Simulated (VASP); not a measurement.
# GaCu3 (Pm-3m) in VASP: single point with PBEsol

Aim: the single point of GaCu3 with PBEsol.

Everything below comes from runs of VASP 6.6.1. Logs are shortened: lines on timing, memory, paths and dates and some standing lists are left out, and cuts for length are marked.

## (1) The cell of the first run

Symmetry: Pm-3m, No. 221, cubic system. Conventional cell: a = 3.645 Å, b = 3.645 Å, c = 3.645 Å, α = 90.00°, β = 90.00°, γ = 90.00°. Within 3.4 Å of Ga (site symmetry m-3m) lie 12 Cu at 2.58 Å. Within 3.4 Å of Cu (site symmetry 4/mmm) lie 4 Ga at 2.58 Å and 8 Cu at 2.58 Å.

## (2) Single point, PBEsol

File INCAR:

```
PREC = Accurate
ENCUT = 520
EDIFF = 1E-7
ISMEAR = -1
SIGMA = 0.05
LREAL = F
LASPH = T
NELM = 80
ALGO = Normal
ISIF = 2
LWAVE = F
LCHARG = F
GGA = PS
NBANDS = 31
```

File KPOINTS:

```
regular mesh
0
Gamma
  7 7 7
```

File POSCAR:

```
GaCu3
1.0
    3.6453950000      0.0000000000      0.0000000000
    0.0000000000      3.6453950000      0.0000000000
    0.0000000000      0.0000000000      3.6453950000
Ga Cu
1 3
Direct
    0.0000000000      0.0000000000      0.0000000000
    0.5000000000      0.0000000000      0.5000000000
    0.5000000000      0.5000000000      0.0000000000
    0.0000000000      0.5000000000      0.5000000000
```

Potentials or basis: VASP PAW PBE potentials, release 64 (Ga_d, Cu).

Command:

```console
$ cat potpaw_PBE.64/Ga_d/POTCAR potpaw_PBE.64/Cu/POTCAR > POTCAR
$ mpirun -np 1 vasp_std > vasp.out
```

OUTCAR:

```text
PREC = Accurate
   ENCUT = 520
   EDIFF = 1E-7
   ISMEAR = -1
   LREAL = F
   LASPH = T
   NELM = 80
   ISIF = 2
   GGA = PS

 ion  position               nearest neighbor table
   1  0.000  0.000  0.000-   2 2.58   3 2.58   4 2.58   2 2.58   4 2.58   3 2.58   4 2.58   4 2.58
                             2 2.58   3 2.58   2 2.58   3 2.58
   2  0.500  0.000  0.500-   1 2.58   3 2.58   4 2.58   1 2.58   3 2.58   3 2.58   4 2.58   3 2.58
                             1 2.58   4 2.58   1 2.58   4 2.58
   3  0.500  0.500  0.000-   1 2.58   2 2.58   4 2.58   2 2.58   4 2.58   1 2.58   2 2.58   2 2.58
                             1 2.58   4 2.58   4 2.58   1 2.58
   4  0.000  0.500  0.500-   1 2.58   2 2.58   3 2.58   1 2.58   3 2.58   1 2.58   2 2.58   1 2.58
                             2 2.58   3 2.58   3 2.58   2 2.58

  LATTYP: Found a simple cubic cell.
 ALAT       =     3.6453950000

  Lattice vectors:

 A1 = (   3.6453950000,   0.0000000000,   0.0000000000)
 A2 = (   0.0000000000,   3.6453950000,   0.0000000000)
 A3 = (   0.0000000000,   0.0000000000,   3.6453950000)

Analysis of symmetry for initial positions (statically):
=====================================================================
 Subroutine PRICEL returns:
 Original cell was already a primitive cell.

 Routine SETGRP: Setting up the symmetry group for a
 simple cubic supercell.

 Subroutine GETGRP returns: Found 48 space group operations
 (whereof 48 operations were pure point group operations)
 out of a pool of 48 trial point group operations.

The static configuration has the point symmetry O_h .

Analysis of symmetry for dynamics (positions and initial velocities):
=====================================================================
 Subroutine PRICEL returns:
 Original cell was already a primitive cell.

 Routine SETGRP: Setting up the symmetry group for a
 simple cubic supercell.

 Subroutine GETGRP returns: Found 48 space group operations
 (whereof 48 operations were pure point group operations)
 out of a pool of 48 trial point group operations.

The dynamic configuration has the point symmetry O_h .

 Subroutine INISYM returns: Found 48 space group operations
 (whereof 48 operations are pure point group operations),
 and found     1 'primitive' translations

----------------------------------------------------------------------------------------

                                     Primitive cell

  volume of cell :      48.4433

  direct lattice vectors                    reciprocal lattice vectors
     3.645395000  0.000000000  0.000000000     0.274318695  0.000000000  0.000000000
     0.000000000  3.645395000  0.000000000     0.000000000  0.274318695  0.000000000
     0.000000000  0.000000000  3.645395000     0.000000000  0.000000000  0.274318695

  length of vectors
     3.645395000  3.645395000  3.645395000     0.274318695  0.274318695  0.274318695

  position of ions in fractional coordinates (direct lattice)
     0.000000000  0.000000000  0.000000000
     0.500000000  0.000000000  0.500000000
     0.500000000  0.500000000  0.000000000
     0.000000000  0.500000000  0.500000000

  ion indices of the primitive-cell ions
   primitive index   ion index
                 1           1
                 2           2
                 3           3
                 4           4

----------------------------------------------------------------------------------------

 KPOINTS: regular mesh

Automatic generation of k-mesh.
 Grid dimensions read from file:
 generate k-points for:    7    7    7

 Generating k-lattice:

  Cartesian coordinates                     Fractional coordinates (reciprocal lattice)
     0.039188385  0.000000000  0.000000000     0.142857143  0.000000000  0.000000000
     0.000000000  0.039188385  0.000000000     0.000000000  0.142857143  0.000000000
     0.000000000  0.000000000  0.039188385     0.000000000  0.000000000  0.142857143

  Length of vectors
     0.039188385  0.039188385  0.039188385

  Shift w.r.t. Gamma in fractional coordinates (k-lattice)
     0.000000000  0.000000000  0.000000000

 Subroutine IBZKPT returns following result:
 ===========================================

 Found     20 irreducible k-points:

 Following reciprocal coordinates:
            Coordinates               Weight
  0.000000  0.000000  0.000000      1.000000
  0.142857  0.000000  0.000000      6.000000
  0.285714  0.000000  0.000000      6.000000
  0.428571  0.000000  0.000000      6.000000
  0.142857  0.142857  0.000000     12.000000
  0.285714  0.142857  0.000000     24.000000
[... 12 lines left out ...]
  0.428571  0.428571  0.285714     24.000000
  0.428571  0.428571  0.428571      8.000000
   k-points           NKPTS =     20   k-points in BZ     NKDIM =     20   number of bands    NBANDS=     31
   number of dos      NEDOS =    301   number of ions     NIONS =      4
   total plane-waves  NPLWV =  21952
   dimension x,y,z NGX =    28 NGY =   28 NGZ =   28
   dimension x,y,z NGXF=    56 NGYF=   56 NGZF=   56
   ions per type =               1   3
   NGX,Y,Z   is equivalent  to a cutoff of  12.77, 12.77, 12.77 a.u.
   NGXF,Y,Z  is equivalent  to a cutoff of  25.54, 25.54, 25.54 a.u.
 SYSTEM =  unknown system
   PREC   = accura    normal or accurate (medium, high low for compatibility)
   ISTART =      0    job   : 0-new  1-cont  2-samecut
   ICHARG =      2    charge: 1-file 2-atom 10-const
   ISPIN  =      1    spin polarized calculation?
   LNONCOLLINEAR =      F non collinear calculations
   LSORBIT =      F    spin-orbit coupling
   LASPH  =      T    aspherical Exc in radial PAW
   ENCUT  =  520.0 eV  38.22 Ry    6.18 a.u.   6.78  6.78  6.78*2*pi/ulx,y,z
   NELM   =     80;   NELMIN=  2; NELMDL= -5     # of ELM steps
   EDIFF  = 0.1E-06   stopping-criterion for ELM
   LREAL  =      F    real-space projection
   EDIFFG = 0.1E-05   stopping-criterion for IOM
   NSW    =      0    number of steps for IOM
   IBRION =     -1    ionic relax: 0-MD 1-quasi-New 2-CG
   NFREE  =      0    steps in history (QN), initial steepest desc. (CG)
   ISIF   =      2    stress and relaxation
   ISYM   =      2    0-nonsym 1-usesym 2-fastsym
   POTIM  = 0.5000    time-step for ionic-motion
   TEBEG  =    0.0;   TEEND  =   0.0 temperature during run
   PSTRESS=    0.0 pullay stress
   NELECT =      46.0000    total number of electrons
   NUPDOWN=      -1.0000    fix difference up-down
   EMIN   =  10.00;   EMAX   =-10.00  energy-range for DOS
   EFERMI =   0.00;   METHOD = LEGACY
   ISMEAR =    -1;   SIGMA  =   0.05  broadening in eV -4-tet -1-fermi 0-gaus
   EFERMI_NEDOS =   21; number of points for ismear=-14 and -15
   IALGO  =     38    algorithm
   IMIX   =      4    mixing-type and parameters
     AMIX     =   0.40;   BMIX     =  1.00
     AMIX_MAG =   1.60;   BMIX_MAG =  1.00
  volume/ion in A,a.u.               =      12.11        81.73
  Fermi-wavevector in a.u.,A,eV,Ry     =   1.609099  3.040757 35.228213  2.589201
  Thomas-Fermi vector in A             =   2.704863
   LORBIT       =      0    0 simple, 1 ext, 2 COOP (PROOUT), +10 PAW based schemes
   GGA     = PS    functional components
   LHFCALC =     F    Hartree Fock is set to
   AEXX    =    0.0000 exact exchange contribution
   IVDW    =     0    specifies the selected vdW correction
   LEPSILON=     F    determine dielectric tensor
   LRPA    =     F    only Hartree local field effects (RPA)
 non-spin polarized calculation
  energy-cutoff  :      520.00
  volume of cell :       48.44
 maximum number of plane-waves:      1328
 NGX is ok and might be reduce to    28
   NGX = 13   NGY = 13   NGZ = 13

 number of electron      46.0000006 magnetization

 Free energy of the ion-electron system (eV)
  ---------------------------------------------------
  ext. energy  EPLUGINS =         0.00000000
  ---------------------------------------------------
  free energy    TOTEN  =       -16.76778527 eV

  energy without entropy =      -16.76288959  energy(sigma->0) =      -16.76533743

 E-fermi :   8.1476     XC(G=0): -12.9863

 val. band max:        7.9257707056   @ k =   0.4286   0.2857   0.2857
 cond. band min:       8.2221135252   @ k =   0.2857   0.1429   0.0000
 fundamental gap:      0.2963428197
 Fermi energy:         8.1475567993

 k-point     1 :       0.0000    0.0000    0.0000
  band No.  band energies     occupation
      1      -6.8556      2.00000
      2      -6.8556      2.00000
      3      -6.8042      2.00000
      4      -6.8042      2.00000
      5      -6.8042      2.00000
      6      -3.0814      2.00000
[... 23 lines left out ...]
     30      18.3558      0.00000
     31      19.9347      0.00000

 k-point     2 :       0.1429    0.0000    0.0000
  band No.  band energies     occupation
      1      -6.8523      2.00000
      2      -6.8419      2.00000
      3      -6.8048      2.00000
      4      -6.8048      2.00000
      5      -6.8032      2.00000
      6      -2.8477      2.00000
[... 23 lines left out ...]
     30      17.4938      0.00000
     31      18.9340      0.00000

 k-point     3 :       0.2857    0.0000    0.0000
  band No.  band energies     occupation
      1      -6.8451      2.00000
      2      -6.8118      2.00000
      3      -6.8061      2.00000
      4      -6.8061      2.00000
      5      -6.8009      2.00000
      6      -2.1619      2.00000
[... 23 lines left out ...]
     30      17.2600      0.00000
     31      18.1775      0.00000

 k-point     4 :       0.4286    0.0000    0.0000
  band No.  band energies     occupation
      1      -6.8393      2.00000
      2      -6.8071      2.00000
      3      -6.8071      2.00000
      4      -6.7990      2.00000
      5      -6.7882      2.00000
      6      -1.1452      2.00000
[... 499 lines left out ...]
     30      20.3744      0.00000
     31      21.7563      0.00000

 k-point    19 :       0.4286    0.4286    0.2857
  band No.  band energies     occupation
      1      -6.8495      2.00000
      2      -6.8335      2.00000
      3      -6.8335      2.00000
      4      -6.7686      2.00000
      5      -6.7444      2.00000
      6       0.7137      2.00000
[... 23 lines left out ...]
     30      22.9355      0.00000
     31      23.2539      0.00000

 k-point    20 :       0.4286    0.4286    0.4286
  band No.  band energies     occupation
      1      -6.8493      2.00000
      2      -6.8490      2.00000
      3      -6.8490      2.00000
      4      -6.7462      2.00000
      5      -6.7462      2.00000
      6       0.8810      2.00000
[... 23 lines left out ...]
     30      24.5593      0.00000
     31      24.5593      0.00000

------------------------ aborting loop because EDIFF is reached ----------------------------------------

  FORCE on cell =-STRESS in cart. coord.  units (eV):
  Direction    XX          YY          ZZ          XY          YZ          ZX
  --------------------------------------------------------------------------------------
  -------------------------------------------------------------------------------------
  Total       -0.2122262     -0.2122262     -0.2122262     -0.0000000      0.0000000      0.0000000
  in kB       -7.0190088     -7.0190088     -7.0190088     -0.0000000      0.0000000      0.0000000
  external PRESSURE =      -7.0190088 kB  Pullay stress =       0.0000000 kB

 VOLUME and BASIS-vectors are now :
 -----------------------------------------------------------------------------
  energy-cutoff  :      520.00
  volume of cell :       48.44
      direct lattice vectors                 reciprocal lattice vectors
     3.645395000  0.000000000  0.000000000     0.274318695  0.000000000  0.000000000
     0.000000000  3.645395000  0.000000000     0.000000000  0.274318695  0.000000000
     0.000000000  0.000000000  3.645395000     0.000000000  0.000000000  0.274318695

 POSITION                                       TOTAL-FORCE (eV/Angst)
 -----------------------------------------------------------------------------------
      0.00000      0.00000      0.00000         0.000000      0.000000      0.000000
      1.82270      0.00000      1.82270         0.000000      0.000000      0.000000
      1.82270      1.82270      0.00000         0.000000      0.000000      0.000000
      0.00000      1.82270      1.82270         0.000000      0.000000      0.000000
 -----------------------------------------------------------------------------------
    total drift:                                0.000000      0.000000      0.000000

  FREE ENERGIE OF THE ION-ELECTRON SYSTEM (eV)
  ---------------------------------------------------
  free  energy   TOTEN  =       -16.7677852658 eV

  energy  without entropy=      -16.7628895900  energy(sigma->0) =      -16.76533743
```

Wall time 87 s (1 thread of AMD EPYC 7R13, shared host); peak memory 0.14 GiB.

Results:

| Property | Result |
| --- | --- |
| Free energy | -16.7678 eV |
| Pressure | -0.7 GPa |
| Band gap on the k mesh | zero (bands 23 and 24 overlap by 4.53 eV) |

Levels at points of the mesh, in eV from the Fermi level:
```tsv
k point	band 21	band 22	band 23	band 24	band 25	band 26
(0.00, 0.00, 0.00)	-1.98	-0.48	-0.48	-0.48	3.70	5.17
```

Caveat: the PAW data sets were made with another functional, which shifts forces and pressure a little.

The gap in the log of VASP goes by the Fermi energy; the results here count the filled bands.